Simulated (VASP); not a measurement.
# Li3Ag: single point with PBE

Slab: Li3Ag, a slab with vacuum.

```xyz
12
Lattice="4.2182 0.0000 0.0000 0.0000 4.2182 0.0000 0.0000 0.0000 24.1715" Properties=species:S:1:pos:R:3 pbc="T T T"
Li    0.0000    2.1091    7.5000
Li    2.1091    0.0000    7.5000
Li    0.0000    0.0000    9.3343
Li    2.1091    0.0000   11.1686
Li    0.0000    2.1091   11.1686
Li    2.1091    2.1091   13.0029
Li    0.0000    2.1091   14.8372
Li    2.1091    0.0000   14.8372
Li    0.0000    0.0000   16.6715
Ag    2.1091    2.1091    9.3343
Ag    0.0000    0.0000   13.0029
Ag    2.1091    2.1091   16.6715
```

The cell isn't the ideal one: the (0 0 1) slab of Li3Ag, cut from the database cell, not relaxed.

```json
{"Program": "VASP 6.6.1", "Task": "single point", "Functional": "PBE", "Potentials or basis": "VASP PAW PBE potentials, release 64 (Li_sv, Ag)", "Cutoff": "520 eV", "k mesh": "6 × 6 × 1", "Occupations": "fermi-dirac, width 0.05 eV", "Spin": "no spin polarisation", "Dipole correction": "yes", "Further INCAR settings": "ALGO = Normal; EDIFF = 1e-07; NBANDS = 42"}
```

```
Largest force                   : 0.407 eV/Å
Band gap on the k mesh          : none (metal or under the smearing width)
Work function of the upper face : 3.59 eV
Work function of the lower face : 3.25 eV
```

Forces in eV/Å, atoms in the order of the input:
```
Li   0.000  0.000 -0.071
Li   0.000  0.000 -0.071
Li   0.000  0.000  0.152
Li   0.000  0.000 -0.019
Li   0.000  0.000 -0.019
Li   0.000  0.000 -0.048
Li   0.000  0.000  0.018
Li   0.000  0.000  0.018
Li   0.000  0.000  0.407
Ag   0.000  0.000 -0.119
Ag   0.000  0.000  0.030
Ag   0.000  0.000 -0.279
```

Levels at points of the mesh, in eV from the Fermi level:
```
           k point  band 26  band 27  band 28  band 29  band 30  band 31  band 32  band 33  band 34  band 35
(0.00, 0.00, 0.00)    -4.25    -3.34    -1.66    -0.36     0.87     1.20     1.20     2.00     2.00     2.10
(0.50, 0.00, 0.00)    -3.19    -2.73    -1.90    -1.40    -1.02     0.05     0.29     1.48     1.55     2.70
(0.50, 0.50, 0.00)    -1.86    -1.39    -0.87    -0.87    -0.51    -0.51    -0.20    -0.08     0.02     0.02
```

It took 3.8 min on 1 thread of AMD EPYC 9R45 96-Core Processor (Zen 5), with other jobs on the host, peak memory 0.47 GiB.
